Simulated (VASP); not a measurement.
# Al4W (Pm-3m) in VASP: single point with PBE

Aim: the single point of Al4W with PBE.

Everything below comes from runs of VASP 6.6.1. Logs are shortened: lines on timing, memory, paths and dates and some standing lists are left out, and cuts for length are marked.

## Step 1: The cell of the first run

The structure is cubic, space group Pm-3m (No. 221). The conventional cell has a = 4.927 Å, b = 4.927 Å, c = 4.927 Å, α = 90.00°, β = 90.00°, γ = 90.00°. Within 3.3 Å of Al (site symmetry 4/mmm) lie 2 W at 2.46 Å. Al (site symmetry m-3m) has 12 Al at 3.48 Å and 8 W at 4.27 Å within 4.6 Å. Within 3.3 Å of W (site symmetry m-3m) lie 6 Al at 2.46 Å.

The cell was generated, and may not be a known phase.

## Step 2: Single point, PBE

INCAR reads:

```
ALGO     = Normal         # electronic algorithm
EDIFF    = 1E-6           # SCF threshold, eV
ENCUT    = 500            # plane-wave cutoff, eV
GGA      = PE             # functional
GGA_COMPAT= F            
ISIF     = 2              # what is computed and relaxed
ISMEAR   = 0              # smearing method
LASPH    = T              # aspherical terms in the spheres
LCHARG   = F              # write CHGCAR
LREAL    = F              # projectors in reciprocal space
LWAVE    = F              # write WAVECAR
NBANDS   = 21             # bands
NELM     = 120            # most SCF steps
PREC     = Accurate       # precision mode
SIGMA    = 0.1            # smearing width, eV
```

KPOINTS reads:

```
k-points
0
Gamma
  4 4 4
```

POSCAR reads:

```
Al4W
1.0
    4.9266360496      0.0000000000      0.0000000000
    0.0000000000      4.9266360496      0.0000000000
    0.0000000000      0.0000000000      4.9266360496
Al W
4 1
Direct
    0.5000000000      0.0000000000      0.0000000000
    0.0000000000      0.5000000000      0.0000000000
    0.0000000000      0.0000000000      0.5000000000
    0.5000000000      0.5000000000      0.5000000000
    0.0000000000      0.0000000000      0.0000000000
```

Potentials or basis: VASP PAW PBE potentials, release 64 (Al, W_sv).

Command:

```console
$ cat potpaw_PBE.64/Al/POTCAR potpaw_PBE.64/W_sv/POTCAR > POTCAR
$ mpirun -np 1 vasp_std > vasp.out
```

OUTCAR:

```text
EDIFF = 1E-6
   ENCUT = 500
   GGA = PE
   ISIF = 2
   ISMEAR = 0
   LASPH = T
   LREAL = F
   NELM = 120
   PREC = Accurate

 ion  position               nearest neighbor table
   1  0.500  0.000  0.000-   5 2.46   5 2.46
   2  0.000  0.500  0.000-   5 2.46   5 2.46
   3  0.000  0.000  0.500-   5 2.46   5 2.46
   4  0.500  0.500  0.500-
   5  0.000  0.000  0.000-   1 2.46   2 2.46   3 2.46   3 2.46   2 2.46   1 2.46

  LATTYP: Found a simple cubic cell.
 ALAT       =     4.9266360496

  Lattice vectors:

 A1 = (   4.9266360496,   0.0000000000,   0.0000000000)
 A2 = (   0.0000000000,   4.9266360496,   0.0000000000)
 A3 = (   0.0000000000,   0.0000000000,   4.9266360496)

Analysis of symmetry for initial positions (statically):
=====================================================================
 Subroutine PRICEL returns:
 Original cell was already a primitive cell.

 Routine SETGRP: Setting up the symmetry group for a
 simple cubic supercell.

 Subroutine GETGRP returns: Found 48 space group operations
 (whereof 48 operations were pure point group operations)
 out of a pool of 48 trial point group operations.

The static configuration has the point symmetry O_h .

Analysis of symmetry for dynamics (positions and initial velocities):
=====================================================================
 Subroutine PRICEL returns:
 Original cell was already a primitive cell.

 Routine SETGRP: Setting up the symmetry group for a
 simple cubic supercell.

 Subroutine GETGRP returns: Found 48 space group operations
 (whereof 48 operations were pure point group operations)
 out of a pool of 48 trial point group operations.

The dynamic configuration has the point symmetry O_h .

 Subroutine INISYM returns: Found 48 space group operations
 (whereof 48 operations are pure point group operations),
 and found     1 'primitive' translations

----------------------------------------------------------------------------------------

                                     Primitive cell

  volume of cell :     119.5780

  direct lattice vectors                    reciprocal lattice vectors
     4.926636050  0.000000000  0.000000000     0.202978257  0.000000000  0.000000000
     0.000000000  4.926636050  0.000000000     0.000000000  0.202978257  0.000000000
     0.000000000  0.000000000  4.926636050     0.000000000  0.000000000  0.202978257

  length of vectors
     4.926636050  4.926636050  4.926636050     0.202978257  0.202978257  0.202978257

  position of ions in fractional coordinates (direct lattice)
     0.500000000  0.000000000  0.000000000
     0.000000000  0.500000000  0.000000000
     0.000000000  0.000000000  0.500000000
     0.500000000  0.500000000  0.500000000
     0.000000000  0.000000000  0.000000000

  ion indices of the primitive-cell ions
   primitive index   ion index
                 1           1
                 2           2
                 3           3
                 4           4
                 5           5

----------------------------------------------------------------------------------------

 KPOINTS: k-points

Automatic generation of k-mesh.
 Grid dimensions read from file:
 generate k-points for:    4    4    4

 Generating k-lattice:

  Cartesian coordinates                     Fractional coordinates (reciprocal lattice)
     0.050744564  0.000000000  0.000000000     0.250000000  0.000000000  0.000000000
     0.000000000  0.050744564  0.000000000     0.000000000  0.250000000  0.000000000
     0.000000000  0.000000000  0.050744564     0.000000000  0.000000000  0.250000000

  Length of vectors
     0.050744564  0.050744564  0.050744564

  Shift w.r.t. Gamma in fractional coordinates (k-lattice)
     0.000000000  0.000000000  0.000000000

 Subroutine IBZKPT returns following result:
 ===========================================

 Found     10 irreducible k-points:

 Following reciprocal coordinates:
            Coordinates               Weight
  0.000000  0.000000  0.000000      1.000000
  0.250000  0.000000  0.000000      6.000000
  0.500000  0.000000  0.000000      3.000000
  0.250000  0.250000  0.000000     12.000000
  0.500000  0.250000  0.000000     12.000000
  0.500000  0.500000  0.000000      3.000000
  0.250000  0.250000  0.250000      8.000000
  0.500000  0.250000  0.250000     12.000000
  0.500000  0.500000  0.250000      6.000000
  0.500000  0.500000  0.500000      1.000000
   k-points           NKPTS =     10   k-points in BZ     NKDIM =     10   number of bands    NBANDS=     21
   number of dos      NEDOS =    301   number of ions     NIONS =      5
   total plane-waves  NPLWV =  46656
   dimension x,y,z NGX =    36 NGY =   36 NGZ =   36
   dimension x,y,z NGXF=    72 NGYF=   72 NGZF=   72
   ions per type =               4   1
   NGX,Y,Z   is equivalent  to a cutoff of  12.15, 12.15, 12.15 a.u.
   NGXF,Y,Z  is equivalent  to a cutoff of  24.30, 24.30, 24.30 a.u.
 SYSTEM =  unknown system
   PREC   = accura    normal or accurate (medium, high low for compatibility)
   ISTART =      0    job   : 0-new  1-cont  2-samecut
   ICHARG =      2    charge: 1-file 2-atom 10-const
   ISPIN  =      1    spin polarized calculation?
   LNONCOLLINEAR =      F non collinear calculations
   LSORBIT =      F    spin-orbit coupling
   LASPH  =      T    aspherical Exc in radial PAW
   ENCUT  =  500.0 eV  36.75 Ry    6.06 a.u.   8.98  8.98  8.98*2*pi/ulx,y,z
   NELM   =    120;   NELMIN=  2; NELMDL= -5     # of ELM steps
   EDIFF  = 0.1E-05   stopping-criterion for ELM
   LREAL  =      F    real-space projection
   EDIFFG = 0.1E-04   stopping-criterion for IOM
   NSW    =      0    number of steps for IOM
   IBRION =     -1    ionic relax: 0-MD 1-quasi-New 2-CG
   NFREE  =      0    steps in history (QN), initial steepest desc. (CG)
   ISIF   =      2    stress and relaxation
   ISYM   =      2    0-nonsym 1-usesym 2-fastsym
   POTIM  = 0.5000    time-step for ionic-motion
   TEBEG  =    0.0;   TEEND  =   0.0 temperature during run
   PSTRESS=    0.0 pullay stress
   NELECT =      26.0000    total number of electrons
   NUPDOWN=      -1.0000    fix difference up-down
   EMIN   =  10.00;   EMAX   =-10.00  energy-range for DOS
   EFERMI =   0.00;   METHOD = LEGACY
   ISMEAR =     0;   SIGMA  =   0.10  broadening in eV -4-tet -1-fermi 0-gaus
   EFERMI_NEDOS =   21; number of points for ismear=-14 and -15
   IALGO  =     38    algorithm
   IMIX   =      4    mixing-type and parameters
     AMIX     =   0.40;   BMIX     =  1.00
     AMIX_MAG =   1.60;   BMIX_MAG =  1.00
  volume/ion in A,a.u.               =      23.92       161.39
  Fermi-wavevector in a.u.,A,eV,Ry     =   0.984424  1.860291 13.185275  0.969090
  Thomas-Fermi vector in A             =   2.115656
   LORBIT       =      0    0 simple, 1 ext, 2 COOP (PROOUT), +10 PAW based schemes
   GGA     = PE    functional components
   LHFCALC =     F    Hartree Fock is set to
   AEXX    =    0.0000 exact exchange contribution
   IVDW    =     0    specifies the selected vdW correction
   LEPSILON=     F    determine dielectric tensor
   LRPA    =     F    only Hartree local field effects (RPA)
 non-spin polarized calculation
 Gauss-broadening in eV      SIGMA  =   0.10
  energy-cutoff  :      500.00
  volume of cell :      119.58
 maximum number of plane-waves:      3060
 NGX is ok and might be reduce to    36
   NGX = 17   NGY = 17   NGZ = 17

 number of electron      26.0000007 magnetization

 Free energy of the ion-electron system (eV)
  ---------------------------------------------------
  ext. energy  EPLUGINS =         0.00000000
  ---------------------------------------------------
  free energy    TOTEN  =       -23.84321869 eV

  energy without entropy =      -23.82571088  energy(sigma->0) =      -23.83446479

 E-fermi :   4.0810     XC(G=0):  -9.1656

 val. band max:        3.9134250036   @ k =   0.5000   0.5000   0.2500
 cond. band min:       4.0950713819   @ k =   0.0000   0.0000   0.0000
 fundamental gap:      0.1816463783
 Fermi energy:         4.0810272928

 k-point     1 :       0.0000    0.0000    0.0000
  band No.  band energies     occupation
      1     -68.2047      2.00000
      2     -32.5586      2.00000
      3     -32.5586      2.00000
      4     -32.5586      2.00000
      5      -3.6284      2.00000
      6       0.5825      2.00000
[... 13 lines left out ...]
     20       8.0560      0.00000
     21       8.0560      0.00000

 k-point     2 :       0.2500    0.0000    0.0000
  band No.  band energies     occupation
      1     -68.2047      2.00000
      2     -32.5608      2.00000
      3     -32.5586      2.00000
      4     -32.5586      2.00000
      5      -3.2388      2.00000
      6      -0.2643      2.00000
[... 13 lines left out ...]
     20       8.5015      0.00000
     21       8.5700      0.00000

 k-point     3 :       0.5000    0.0000    0.0000
  band No.  band energies     occupation
      1     -68.2047      2.00000
      2     -32.5630      2.00000
      3     -32.5586      2.00000
      4     -32.5586      2.00000
      5      -2.4311      2.00000
      6      -1.5924      2.00000
[... 13 lines left out ...]
     20       9.0254      0.00000
     21       9.2565      0.00000

 k-point     4 :       0.2500    0.2500    0.0000
  band No.  band energies     occupation
      1     -68.2047      2.00000
      2     -32.5608      2.00000
      3     -32.5608      2.00000
      4     -32.5586      2.00000
      5      -2.8475      2.00000
      6      -0.0736      2.00000
[... 13 lines left out ...]
     20       8.6176      0.00000
     21       8.9649      0.00000

 k-point     5 :       0.5000    0.2500    0.0000
  band No.  band energies     occupation
      1     -68.2046      2.00000
      2     -32.5630      2.00000
      3     -32.5608      2.00000
      4     -32.5586      2.00000
      5      -2.0272      2.00000
      6      -1.2629      2.00000
[... 13 lines left out ...]
     20       9.1900      0.00000
     21       9.2086      0.00000

 k-point     6 :       0.5000    0.5000    0.0000
  band No.  band energies     occupation
      1     -68.2046      2.00000
      2     -32.5630      2.00000
      3     -32.5630      2.00000
      4     -32.5586      2.00000
      5      -1.3029      2.00000
      6      -0.4279      2.00000
[... 13 lines left out ...]
     20       9.0970      0.00000
     21       9.0970      0.00000

 k-point     7 :       0.2500    0.2500    0.2500
  band No.  band energies     occupation
      1     -68.2047      2.00000
      2     -32.5608      2.00000
      3     -32.5608      2.00000
      4     -32.5608      2.00000
      5      -2.4518      2.00000
      6       0.3096      2.00000
[... 13 lines left out ...]
     20       8.7064      0.00000
     21       9.0636      0.00000

 k-point     8 :       0.5000    0.2500    0.2500
  band No.  band energies     occupation
      1     -68.2046      2.00000
      2     -32.5630      2.00000
      3     -32.5608      2.00000
      4     -32.5608      2.00000
      5      -1.6016      2.00000
      6      -0.9346      2.00000
[... 13 lines left out ...]
     20       9.2961      0.00000
     21       9.4685      0.00000

 k-point     9 :       0.5000    0.5000    0.2500
  band No.  band energies     occupation
      1     -68.2046      2.00000
      2     -32.5630      2.00000
      3     -32.5630      2.00000
      4     -32.5608      2.00000
      5      -0.7904      2.00000
      6      -0.0868      2.00000
[... 13 lines left out ...]
     20       9.7411      0.00000
     21      11.0266      0.00000

 k-point    10 :       0.5000    0.5000    0.5000
  band No.  band energies     occupation
      1     -68.2045      2.00000
      2     -32.5630      2.00000
      3     -32.5630      2.00000
      4     -32.5630      2.00000
      5       0.4694      2.00000
      6       0.6885      2.00000
[... 13 lines left out ...]
     20      11.3538      0.00000
     21      12.2843      0.00000

------------------------ aborting loop because EDIFF is reached ----------------------------------------

  FORCE on cell =-STRESS in cart. coord.  units (eV):
  Direction    XX          YY          ZZ          XY          YZ          ZX
  --------------------------------------------------------------------------------------
  -------------------------------------------------------------------------------------
  Total       -0.0036881     -0.0036881     -0.0036881      0.0000000     -0.0000000     -0.0000000
  in kB       -0.0494158     -0.0494158     -0.0494158      0.0000000     -0.0000000     -0.0000000
  external PRESSURE =      -0.0494158 kB  Pullay stress =       0.0000000 kB

 VOLUME and BASIS-vectors are now :
 -----------------------------------------------------------------------------
  energy-cutoff  :      500.00
  volume of cell :      119.58
      direct lattice vectors                 reciprocal lattice vectors
     4.926636050  0.000000000  0.000000000     0.202978257  0.000000000  0.000000000
     0.000000000  4.926636050  0.000000000     0.000000000  0.202978257  0.000000000
     0.000000000  0.000000000  4.926636050     0.000000000  0.000000000  0.202978257

 POSITION                                       TOTAL-FORCE (eV/Angst)
 -----------------------------------------------------------------------------------
      2.46332      0.00000      0.00000         0.000000      0.000000      0.000000
      0.00000      2.46332      0.00000         0.000000      0.000000      0.000000
      0.00000      0.00000      2.46332         0.000000      0.000000      0.000000
      2.46332      2.46332      2.46332         0.000000      0.000000      0.000000
      0.00000      0.00000      0.00000         0.000000      0.000000      0.000000
 -----------------------------------------------------------------------------------
    total drift:                                0.000000     -0.000000     -0.000000

  FREE ENERGIE OF THE ION-ELECTRON SYSTEM (eV)
  ---------------------------------------------------
  free  energy   TOTEN  =       -23.8432186942 eV

  energy  without entropy=      -23.8257108779  energy(sigma->0) =      -23.83446479
```

It took 17 s on 1 thread of Intel Xeon 8481C, shared host; peak memory 0.21 GiB.

What came out:

```yaml
Free_energy: -23.8432 eV
Pressure: 0.0 GPa
Band_gap_on_the_k_mesh: zero (bands 13 and 14 overlap by 1.16 eV)
```

Levels at points of the mesh, in eV from the Fermi level:
```csv
k point,band 11,band 12,band 13,band 14,band 15,band 16
"(0.00, 0.00, 0.00)",-1.14,0.01,0.01,0.01,3.12,3.12
"(0.50, 0.00, 0.00)",-1.03,0.10,0.22,0.22,1.51,1.57
"(0.50, 0.50, 0.00)",-0.85,-0.85,-0.21,1.52,1.67,1.67
"(0.50, 0.50, 0.50)",-2.81,-2.81,-0.94,-0.94,2.27,2.27
```

Caveat: spin-orbit coupling is left out, which moves the levels of the heavy elements.

The gap in the log of VASP goes by the Fermi energy; the results here count the filled bands.